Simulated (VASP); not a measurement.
SnAu (Yuanjiangite): equation of state with PBEsol

The system is SnAu (Yuanjiangite).

```
CELL_PARAMETERS angstrom
4.31400 0.00000 0.00000
-2.15700 3.73603 0.00000
0.00000 0.00000 5.51200
ATOMIC_POSITIONS crystal
Au 0.00000 0.00000 0.50000
Au 0.00000 0.00000 0.00000
Sn 0.66667 0.33333 0.75000
Sn 0.33333 0.66667 0.25000
```

```json
{
 "Program": "VASP 6.6.1",
 "Task": "equation of state",
 "Functional": "PBEsol",
 "Potentials or basis": "VASP PAW PBE potentials, release 64 (Au, Sn_d)",
 "Cutoff": "520 eV",
 "k mesh": "7 × 7 × 5",
 "Occupations": "fermi-dirac, width 0.05 eV",
 "Spin": "no spin polarisation",
 "Ladder": "free",
 "Further INCAR settings": "ALGO = Normal; EDIFF = 1e-07; NBANDS = 33"
}
```

```json
{"Equilibrium volume": "22.59 Å³/atom", "Bulk modulus at fixed shape and positions": "85 GPa", "Pressure derivative of the bulk modulus": "5.9"}
```

Energy against volume, from the lowest point:
| volume (Å³/atom) | energy (meV/atom) |
| --- | --- |
| 20.877 | 41.28 |
| 21.321 | 21.51 |
| 21.765 | 8.62 |
| 22.210 | 1.73 |
| 22.654 | 0.00 |
| 23.098 | 2.85 |
| 23.542 | 9.72 |

All runs of the series together: 2.9 min on 1 thread of Intel(R) Xeon(R) 6975P-C (Granite Rapids) (shared host).

Caveat: the cell was scaled at fixed shape and fractional positions, which overstates the stiffness of a crystal with free parameters, most of all of layers and chains; the PAW data sets were made with another functional, which shifts forces and pressure a little. The run has no spin-orbit coupling, so splittings on Au are missing.
